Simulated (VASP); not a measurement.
# Si (P-1) in VASP: notebook

Si is run at these levels: PBE; tasks: single point.

Everything below comes from runs of VASP 6.6.1. Logs are shortened: lines on timing, memory, paths and dates and some standing lists are left out, and cuts for length are marked.

**1. The cell of the first run**

The typed cell holds 2 atoms: a = 3.835 Å, b = 3.791 Å, c = 3.869 Å, α = 59.53°, β = 59.77°, γ = 59.05°.

**2. Single point, PBE**

File INCAR:

```
SYSTEM = Si
PREC = Accurate
ENCUT = 500
EDIFF = 1E-6
ISMEAR = -1
SIGMA = 0.05
LREAL = .FALSE.
LASPH = .TRUE.
NELM = 120
ALGO = Normal
ISIF = 2
LWAVE = .FALSE.
LCHARG = .FALSE.
GGA = PE
NBANDS = 11
GGA_COMPAT = .FALSE.
```

File KPOINTS:

```
Automatic mesh
0
G
  4 4 4
  0 0 0
```

File POSCAR:

```
Si
1.0
    0.0219700000      2.7110900000      2.7128100000
    2.6765400000      0.0503000000      2.6844800000
    2.7323400000      2.7385600000     -0.0055000000
Si
2
Direct
    0.7655700000      0.7120700000      0.7585600000
    0.5010900000      0.4909500000      0.5212100000
```

Potentials or basis: VASP PAW PBE potentials, release 64 (Si).

The run is started by

```console
$ cat potpaw_PBE.64/Si/POTCAR > POTCAR
$ mpirun -np 1 vasp_std > vasp.out
```

OUTCAR:

```text
SYSTEM = Si
   PREC = Accurate
   ENCUT = 500
   EDIFF = 1E-6
   ISMEAR = -1
   LREAL = .FALSE.
   LASPH = .TRUE.
   NELM = 120
   ISIF = 2
   GGA = PE

 ion  position               nearest neighbor table
   1  0.766  0.712  0.759-   2 2.27   2 2.29   2 2.39   2 2.41
   2  0.501  0.491  0.521-   1 2.27   1 2.29   1 2.39   1 2.41

  LATTYP: Found a triclinic cell.
 ALAT       =     3.7911514520
 B/A-ratio  =     1.0116555980
 C/A-ratio  =     1.0032306973
 COS(alpha) =     0.0005528027
 COS(beta)  =     0.4810666686
 COS(gamma) =     0.5142691838

  Lattice vectors:

 A1 = (   2.6765400000,   0.0503000000,   2.6844800000)
 A2 = (   0.0219700000,   2.7110900000,   2.7128100000)
 A3 = (  -0.0558000000,  -2.6882600000,   2.6899800000)

Analysis of symmetry for initial positions (statically):
=====================================================================
 Subroutine PRICEL returns:
 Original cell was already a primitive cell.

 Routine SETGRP: Setting up the symmetry group for a
 triclinic supercell.

 Subroutine GETGRP returns: Found  2 space group operations
 (whereof  1 operations were pure point group operations)
 out of a pool of  2 trial point group operations.

The static configuration has the point symmetry C_1 .
 The point group associated with its full space group is S_2 .

Analysis of symmetry for dynamics (positions and initial velocities):
=====================================================================
 Subroutine PRICEL returns:
 Original cell was already a primitive cell.

 Routine SETGRP: Setting up the symmetry group for a
 triclinic supercell.

 Subroutine GETGRP returns: Found  2 space group operations
 (whereof  1 operations were pure point group operations)
 out of a pool of  2 trial point group operations.

The dynamic configuration has the point symmetry C_1 .
 The point group associated with its full space group is S_2 .

 Subroutine INISYM returns: Found  2 space group operations
 (whereof  1 operations are pure point group operations),
 and found     1 'primitive' translations

----------------------------------------------------------------------------------------

                                     Primitive cell

  volume of cell :      39.2757

  direct lattice vectors                    reciprocal lattice vectors
     0.021970000  2.711090000  2.712810000    -0.187186693  0.187129326  0.183126739
     2.676540000  0.050300000  2.684480000     0.189534653 -0.188728459  0.187073832
     2.732340000  2.738560000 -0.005500000     0.181827814  0.183369580 -0.184725872

  length of vectors
     3.835339589  3.791151452  3.868516899     0.321856560  0.326402259  0.317504968

  position of ions in fractional coordinates (direct lattice)
     0.765570000  0.712070000  0.758560000
     0.501090000  0.490950000  0.521210000

  ion indices of the primitive-cell ions
   primitive index   ion index
                 1           1
                 2           2

----------------------------------------------------------------------------------------

 KPOINTS: Automatic mesh

Automatic generation of k-mesh.
 Grid dimensions read from file:
 generate k-points for:    4    4    4

 Generating k-lattice:

  Cartesian coordinates                     Fractional coordinates (reciprocal lattice)
    -0.046796673  0.046782331  0.045781685     0.250000000  0.000000000 -0.000000000
     0.047383663 -0.047182115  0.046768458     0.000000000  0.250000000  0.000000000
     0.045456954  0.045842395 -0.046181468     0.000000000  0.000000000  0.250000000

  Length of vectors
     0.080464140  0.081600565  0.079376242

  Shift w.r.t. Gamma in fractional coordinates (k-lattice)
     0.000000000  0.000000000  0.000000000

 Subroutine IBZKPT returns following result:
 ===========================================

 Found     36 irreducible k-points:

 Following reciprocal coordinates:
            Coordinates               Weight
  0.000000  0.000000  0.000000      1.000000
  0.250000  0.000000 -0.000000      2.000000
  0.500000  0.000000 -0.000000      1.000000
  0.000000  0.250000  0.000000      2.000000
  0.250000  0.250000 -0.000000      2.000000
  0.500000  0.250000 -0.000000      2.000000
[... 16 lines left out ...]
  0.000000 -0.250000  0.250000      2.000000
  0.250000 -0.250000  0.250000      2.000000
 [... further k-points ...]
   k-points           NKPTS =     36   k-points in BZ     NKDIM =     36   number of bands    NBANDS=     11
   number of dos      NEDOS =    301   number of ions     NIONS =      2
   total plane-waves  NPLWV =  21952
   dimension x,y,z NGX =    28 NGY =   28 NGZ =   28
   dimension x,y,z NGXF=    56 NGYF=   56 NGZF=   56
   ions per type =               2
   NGX,Y,Z   is equivalent  to a cutoff of  12.14, 12.28, 12.03 a.u.
   NGXF,Y,Z  is equivalent  to a cutoff of  24.27, 24.56, 24.07 a.u.
 SYSTEM =  Si
   PREC   = accura    normal or accurate (medium, high low for compatibility)
   ISTART =      0    job   : 0-new  1-cont  2-samecut
   ICHARG =      2    charge: 1-file 2-atom 10-const
   ISPIN  =      1    spin polarized calculation?
   LNONCOLLINEAR =      F non collinear calculations
   LSORBIT =      F    spin-orbit coupling
   LASPH  =      T    aspherical Exc in radial PAW
   ENCUT  =  500.0 eV  36.75 Ry    6.06 a.u.   6.99  6.91  7.05*2*pi/ulx,y,z
   NELM   =    120;   NELMIN=  2; NELMDL= -5     # of ELM steps
   EDIFF  = 0.1E-05   stopping-criterion for ELM
   LREAL  =      F    real-space projection
   EDIFFG = 0.1E-04   stopping-criterion for IOM
   NSW    =      0    number of steps for IOM
   IBRION =     -1    ionic relax: 0-MD 1-quasi-New 2-CG
   NFREE  =      0    steps in history (QN), initial steepest desc. (CG)
   ISIF   =      2    stress and relaxation
   ISYM   =      2    0-nonsym 1-usesym 2-fastsym
   POTIM  = 0.5000    time-step for ionic-motion
   TEBEG  =    0.0;   TEEND  =   0.0 temperature during run
   PSTRESS=    0.0 pullay stress
   NELECT =       8.0000    total number of electrons
   NUPDOWN=      -1.0000    fix difference up-down
   EMIN   =  10.00;   EMAX   =-10.00  energy-range for DOS
   EFERMI =   0.00;   METHOD = LEGACY
   ISMEAR =    -1;   SIGMA  =   0.05  broadening in eV -4-tet -1-fermi 0-gaus
   EFERMI_NEDOS =   21; number of points for ismear=-14 and -15
   IALGO  =     38    algorithm
   IMIX   =      4    mixing-type and parameters
     AMIX     =   0.40;   BMIX     =  1.00
     AMIX_MAG =   1.60;   BMIX_MAG =  1.00
  volume/ion in A,a.u.               =      19.64       132.52
  Fermi-wavevector in a.u.,A,eV,Ry     =   0.963230  1.820242 12.623662  0.927813
  Thomas-Fermi vector in A             =   2.092758
   LORBIT       =      0    0 simple, 1 ext, 2 COOP (PROOUT), +10 PAW based schemes
   GGA     = PE    functional components
   LHFCALC =     F    Hartree Fock is set to
   AEXX    =    0.0000 exact exchange contribution
   IVDW    =     0    specifies the selected vdW correction
   LEPSILON=     F    determine dielectric tensor
   LRPA    =     F    only Hartree local field effects (RPA)
 non-spin polarized calculation
  energy-cutoff  :      500.00
  volume of cell :       39.28
 maximum number of plane-waves:      1008
   NGX = 13   NGY = 13   NGZ = 15

 number of electron       8.0000000 magnetization

 Free energy of the ion-electron system (eV)
  ---------------------------------------------------
  ext. energy  EPLUGINS =         0.00000000
  ---------------------------------------------------
  free energy    TOTEN  =       -10.55654189 eV

  energy without entropy =      -10.55428051  energy(sigma->0) =      -10.55541120

 E-fermi :   6.4150     XC(G=0):  -9.4728

 val. band max:        6.3863055440   @ k =  -0.0000   0.5000   0.5000
 cond. band min:       6.4494950784   @ k =   0.5000   0.5000  -0.0000
 fundamental gap:      0.0631895345
 Fermi energy:         6.4150462868

 k-point     1 :       0.0000    0.0000    0.0000
  band No.  band energies     occupation
      1      -6.0536      2.00000
      2       5.4944      2.00000
      3       6.0772      1.99768
      4       6.6311      0.02622
      5       8.2588      0.00000
      6       8.6098      0.00000
      7       8.8495      0.00000
      8       9.7199      0.00000
      9      13.7282      0.00000
     10      13.8496      0.00000
     11      14.0533      0.00000

 k-point     2 :       0.2500    0.0000   -0.0000
  band No.  band energies     occupation
      1      -5.2237      2.00000
      2       1.9746      2.00000
      3       5.0271      2.00000
      4       5.6400      2.00000
      5       8.1449      0.00000
      6       9.3388      0.00000
      7       9.8573      0.00000
      8      12.8364      0.00000
      9      13.0102      0.00000
     10      13.5455      0.00000
     11      15.0606      0.00000

 k-point     3 :       0.5000    0.0000   -0.0000
  band No.  band energies     occupation
      1      -3.5668      2.00000
      2      -1.1900      2.00000
      3       4.5822      2.00000
      4       5.1602      2.00000
      5       7.6355      0.00000
      6       9.0956      0.00000
      7       9.7434      0.00000
      8      13.7855      0.00000
      9      16.2565      0.00000
     10      16.6361      0.00000
     11      16.9818      0.00000
[... 267 lines left out ...]
 k-point    23 :       0.0000   -0.2500    0.2500
  band No.  band energies     occupation
      1      -4.0276      2.00000
      2       0.8594      2.00000
      3       2.2320      2.00000
      4       4.3535      2.00000
      5       8.1719      0.00000
      6      11.0267      0.00000
      7      11.1138      0.00000
      8      12.3421      0.00000
      9      12.4352      0.00000
     10      16.0293      0.00000
     11      18.4452      0.00000

 k-point    24 :       0.2500   -0.2500    0.2500
  band No.  band energies     occupation
      1      -3.2799      2.00000
      2      -0.1461      2.00000
      3       2.2057      2.00000
      4       3.7736      2.00000
      5       7.4590      0.00000
      6      10.3939      0.00000
      7      11.5848      0.00000
      8      11.7544      0.00000
      9      16.4836      0.00000
     10      17.0907      0.00000
     11      18.6626      0.00000

 [... further k-points ...]

------------------------ aborting loop because EDIFF is reached ----------------------------------------

  FORCE on cell =-STRESS in cart. coord.  units (eV):
  Direction    XX          YY          ZZ          XY          YZ          ZX
  --------------------------------------------------------------------------------------
  -------------------------------------------------------------------------------------
  Total        1.0164050      1.2317009      1.1276197     -0.2465421      1.0993899      0.2492134
  in kB       41.4623185     50.2449044     45.9991114    -10.0572198     44.8475305     10.1661906
  external PRESSURE =      45.9021114 kB  Pullay stress =       0.0000000 kB

 VOLUME and BASIS-vectors are now :
 -----------------------------------------------------------------------------
  energy-cutoff  :      500.00
  volume of cell :       39.28
      direct lattice vectors                 reciprocal lattice vectors
     0.021970000  2.711090000  2.712810000    -0.187186693  0.187129326  0.183126739
     2.676540000  0.050300000  2.684480000     0.189534653 -0.188728459  0.187073832
     2.732340000  2.738560000 -0.005500000     0.181827814  0.183369580 -0.184725872

 POSITION                                       TOTAL-FORCE (eV/Angst)
 -----------------------------------------------------------------------------------
      3.99535      4.18871      3.98421         1.323831      0.182176      0.193365
      2.74918      2.81056      2.67444        -1.323831     -0.182176     -0.193365
 -----------------------------------------------------------------------------------
    total drift:                                0.000000      0.000000     -0.000000

  FREE ENERGIE OF THE ION-ELECTRON SYSTEM (eV)
  ---------------------------------------------------
  free  energy   TOTEN  =       -10.5565418920 eV

  energy  without entropy=      -10.5542805065  energy(sigma->0) =      -10.55541120
```

Run time: 7 s. Hardware: 1 thread of Intel Xeon Platinum 8559C (Emerald Rapids), shared host; peak memory 0.15 GiB.

What came out:

| Property | Result |
| --- | --- |
| Free energy | -10.5565 eV |
| Pressure | 4.6 GPa |
| Largest force | 1.350 eV/Å |
| Band gap on the k mesh | zero (band 4 reaches 6.63 eV, above the bottom of band 5 at 6.39 eV) |

Forces on the atoms (eV/Å):
```
Si   1.324  0.182  0.193
Si  -1.324 -0.182 -0.193
```

Levels at points of the mesh, in eV from the Fermi level:
| k point | band 2 | band 3 | band 4 | band 5 | band 6 | band 7 |
| --- | --- | --- | --- | --- | --- | --- |
| (0.00, 0.00, 0.00) | -0.92 | -0.34 | 0.22 | 1.84 | 2.19 | 2.43 |
| (0.50, 0.00, 0.00) | -7.61 | -1.83 | -1.25 | 1.22 | 2.68 | 3.33 |
| (0.00, 0.50, 0.00) | -7.13 | -2.04 | -1.50 | 0.90 | 2.43 | 3.04 |
| (0.50, 0.50, 0.00) | -8.27 | -3.44 | -3.02 | 0.03 | 0.53 | 9.83 |
| (0.00, 0.00, 0.50) | -7.24 | -1.88 | -1.17 | 1.33 | 2.71 | 3.18 |
| (0.50, 0.00, 0.50) | -8.21 | -3.31 | -3.17 | 0.22 | 0.34 | 9.89 |
| (0.00, 0.50, 0.50) | -7.93 | -3.52 | -3.07 | -0.03 | 0.58 | 9.72 |
| (0.50, 0.50, 0.50) | -7.75 | -1.64 | -1.22 | 1.42 | 2.84 | 3.42 |

Caveat: the k points lie up to 0.51 Å⁻¹ apart; forces of over 1 eV/Å act on the atoms, so gaps and moduli don't describe the material at rest.

(Part 1 of 2 ends here.)
